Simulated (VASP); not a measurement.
# BaF2 (Frankdicksonite): F into a neighbouring F vacancy, part 5 of 5

Wanted: the minimum-energy path in BaF2 (Frankdicksonite) for this move: F into a neighbouring F vacancy. The start is a cell from a database of measured crystal structures.

VASP 6.6.1; PBEsol; plane waves and PAW (Ba_sv, F).

So far. Step 3 (Relax the start): The run ended after 12 ionic steps, 0.681 eV below its first step, once the forces on the free atoms met EDIFFG = -0.05. Step 4 (Relax the end): The run ended after 11 ionic steps, 0.723 eV below its first step, once the forces on the free atoms met EDIFFG = -0.05.

## (5) Nudged elastic band (continued)

OUTCAR, selected parts (step 5):

```text
NELECT = 280

 ion  position               nearest neighbor table
   1  0.001  0.001  1.000-  24 2.67  17 2.67  20 2.67  23 2.67  26 2.68  21 2.69  30 2.76  27 2.76
                             2 4.33   3 4.34   4 4.35   7 4.35   8 4.36   5 4.37  10 4.37  10 4.37
   2  0.999  0.999  0.331-  22 2.63  24 2.64  21 2.64  18 2.65  15 2.66  31 2.74  28 2.74  25 3.28
                             8 4.33   5 4.33   1 4.33   4 4.34   7 4.34  11 4.37   6 4.37   9 4.37
   3  0.998  0.998  0.671-  26 2.66  32 2.66  29 2.66  19 2.67  16 2.67  23 2.68  22 2.68  25 3.30
                             1 4.34   7 4.35   4 4.35   6 4.37   9 4.37  12 4.37  12 4.37   9 4.37
   4  0.999  0.498  0.002-  24 2.67  14 2.67  23 2.67  20 2.67  29 2.68  18 2.71  27 2.76  33 2.76
                             2 4.34  12 4.35   1 4.35   3 4.35   7 4.36  10 4.37  11 4.37   5 4.37
   5  0.986  0.507  0.336-  25 2.36  34 2.59  21 2.62  28 2.62  19 2.63  18 2.63  27 2.63   8 4.19
                            11 4.23   2 4.33  12 4.33   6 4.35   1 4.37   4 4.37   2 4.41   3 4.42
   6  0.002  0.500  0.665-  13 2.66  26 2.67  35 2.68  29 2.68  20 2.68  19 2.71  22 2.72  28 2.75
                            10 4.29  11 4.34   9 4.34  12 4.35   5 4.35   3 4.37   2 4.37   1 4.37
   7  0.498  1.000  0.001-  24 2.67  14 2.67  23 2.67  17 2.67  32 2.68  15 2.71  33 2.76  30 2.76
                             2 4.34  12 4.35   3 4.35   1 4.35   4 4.36  10 4.37   8 4.37  11 4.37
   8  0.507  0.986  0.336-  25 2.37  34 2.59  21 2.62  31 2.62  16 2.63  15 2.63  30 2.63   5 4.19
                            11 4.23   2 4.33  12 4.33   9 4.35   1 4.36   7 4.37   2 4.42   3 4.43
   9  0.499  0.003  0.665-  13 2.66  26 2.67  32 2.68  17 2.68  35 2.68  16 2.71  22 2.72  31 2.75
                            10 4.29  11 4.33   6 4.34  12 4.34   8 4.35   3 4.37   2 4.37   3 4.37
  10  0.506  0.506  0.988-  35 2.59  14 2.64  20 2.65  17 2.65  33 2.65  30 2.66  27 2.66  12 4.25
                             6 4.29   9 4.29   4 4.37   7 4.37   1 4.37   1 4.37   7 4.38   4 4.38
  11  0.503  0.503  0.337-  34 2.59  13 2.63  28 2.63  33 2.63  31 2.63  15 2.67  18 2.67   5 4.23
                             8 4.23  12 4.31   9 4.33   6 4.34   4 4.37   2 4.37   7 4.37   2 4.37
  12  0.497  0.497  0.670-  14 2.66  13 2.66  32 2.67  29 2.67  35 2.67  34 2.70  19 2.71  16 2.71
                            10 4.25  11 4.31   8 4.33   5 4.33   9 4.34   6 4.35   4 4.35   7 4.35
  13  0.376  0.377  0.582-  11 2.63  12 2.66   9 2.66   6 2.66
[...]
34  0.624  0.624  0.418-   8 2.59   5 2.59  11 2.59  12 2.70
  35  0.627  0.628  0.746-  10 2.59  12 2.67   6 2.68   9 2.68

  tangential force (eV/A)        -0.431625
  left and right image   0.738498  0.735228 A

  tangential force (eV/A)        -0.427541
  left and right image   0.744432  0.740520 A

 E-fermi :  -1.8237

 k-point     1 :       0.0000    0.0000    0.0000
  band No.  band energies     occupation
    ...
    136      -2.2835      2.00000
    137      -2.2635      2.00000
    138      -2.2437      2.00000
    139      -2.1968      2.00000
    140      -2.1825      2.00000
    141       4.0289      0.00000
    142       4.9521      0.00000
    143       5.1428      0.00000
    144       5.1774      0.00000
    145       5.2059      0.00000
    ...

 POSITION                                       TOTAL-FORCE (eV/Angst)
 -----------------------------------------------------------------------------------
      9.25749      9.25583      0.05044         0.020960      0.020416     -0.001554
      9.26738      9.26810     12.45442         0.006429      0.003658      0.025930
     12.40465     12.40122     12.35838        -0.020897     -0.019560      0.050439
      3.10211      6.18732      9.25156         0.009433     -0.013068      0.020890
      6.32009      9.14984      9.26916        -0.018869      0.034988     -0.009652
      9.25471      6.16447      3.12120        -0.000032     -0.010559      0.004950
      6.18956      3.09970      9.25281        -0.013255      0.009572      0.019298
      9.14955      6.31996      9.27042         0.036791     -0.020255     -0.011152
      6.16774      9.25053      3.12167        -0.010859      0.001602      0.005026
     12.26770     12.26455      6.27102        -0.013465     -0.012062     -0.001343
      6.23776      6.23713      6.19203         0.026815      0.025706      0.040790
      9.29531      9.29117      6.11756        -0.009658     -0.008236      0.018755
      7.72907      7.72486      4.63332        -0.005744     -0.004468      0.006775
     10.82555     10.82179      4.61300         0.004742      0.007918     -0.005873
      7.74211      4.68444      7.71437        -0.024758      0.019022      0.040819
     10.79292      7.70991      7.69866        -0.011161      0.016147      0.024453
     13.88776     10.80299      7.75627        -0.009260     -0.001722      0.009556
      4.68460      7.74288      7.71365         0.020197     -0.027849      0.040302
      7.71479     10.78961      7.69832         0.012938     -0.009133      0.023766
     10.80571     13.88523      7.75516        -0.001882     -0.009159      0.010840
      7.74309      7.74433     10.96234         0.017980      0.014491     -0.063841
     10.79776     10.79522     10.96028        -0.000577     -0.001219      0.000389
     13.92489     13.92336     10.78923         0.006839      0.004849      0.027071
      1.54300      1.54167      1.56658         0.013168      0.012375      0.035719
[...]
-----------------------------------------------------------------------------------
    total drift:                               -0.003056     -0.001372     -0.000756

  FREE ENERGIE OF THE ION-ELECTRON SYSTEM (eV)
  ---------------------------------------------------
  free  energy   TOTEN  =      -207.0711119373 eV

  energy  without entropy=     -207.0711119373  energy(sigma->0) =     -207.07111194

  tangential force (eV/A)        -0.423839
  left and right image   0.750774  0.746580 A

[... 6 parts as in an earlier step ...]

[... 5 further parts left out ...]
```

Images along the path:

```tsv
image	path (A)	energy (eV)	F25: x, y, z (Å)
0	0.000	0.0000	4.632, 4.630, 1.715
1	0.751	0.2209	4.626, 4.626, 2.372
2	1.497	0.4240	4.636, 4.636, 3.087
3	2.244	0.2203	4.648, 4.648, 3.801
4	2.995	0.0008	4.641, 4.641, 4.458
```

Numbers from this step:

- electronic cycles: 90
- path length: 2.995 Å
- barrier: 0.4240 eV
- barrier in the reverse direction: 0.4232 eV
- barrier from a spline through the images: 0.4240 eV
- reaction energy: 8.24e-4 eV

What the program prints for this run, and its count of cycles, belong to image 1; the force that counts for the threshold is the band's, across the path.

## (6) What came out

```json
{"hop": "F into a neighbouring F vacancy", "barrier": "0.424 eV", "barrier in the reverse direction": "0.423 eV", "barrier from a spline through the images": "0.424 eV", "reaction energy": "8.2e-4 eV", "path length": "3.00 Å"}
```

**Reading.** The barrier is 0.42 eV forwards and 0.42 eV backwards. With an attempt frequency of 10¹³ per second, taken as a typical value, this barrier gives about 10^6 hops a second at 300 K. Both ends are alike and an image sits at the midpoint, which is the saddle if the path is symmetric. The band met its force threshold after 11 steps. Cell and mesh are small and were not tested. The band started on a straight line, so other routes may lie lower.

Wall times in the study that this comes from, which may hold more runs than are used here (VASP, PBEsol), all on 6 MPI ranks of AMD EPYC 7R43 (Zen 3), shared host:

| run | formula | atoms | charge | k-mesh | cutoff | runs | wall time |
| --- | --- | --- | --- | --- | --- | --- | --- |
| cell relaxation | BaF2 | 3 | 0 | 5×5×5 | 520 eV | 1 | 19 s |
| relaxation of atoms | Ba12F23 | 35 | +1 | 2×2×1 | 400 eV | 2 | 9.9 to 11 min each |
| nudged elastic band | Ba12F23 | 35 | +1 | 2×2×1 | 400 eV | 1 | 25 min |

[Lines on the potential files, build, host, timing and source positions are cut from VASP's logs without a mark.]

[Logs are printed without paths, hosts, clocks, repeated set-up lines and the standing remarks that a program may print on its own settings, such as how far it seeks lower states.]

[Hosts, paths, dates, database ids (printed as entryN), source tags and the programs' standing remarks are cut or masked in the printed files.]

[Runs that stopped without an error message from VASP are left out.]
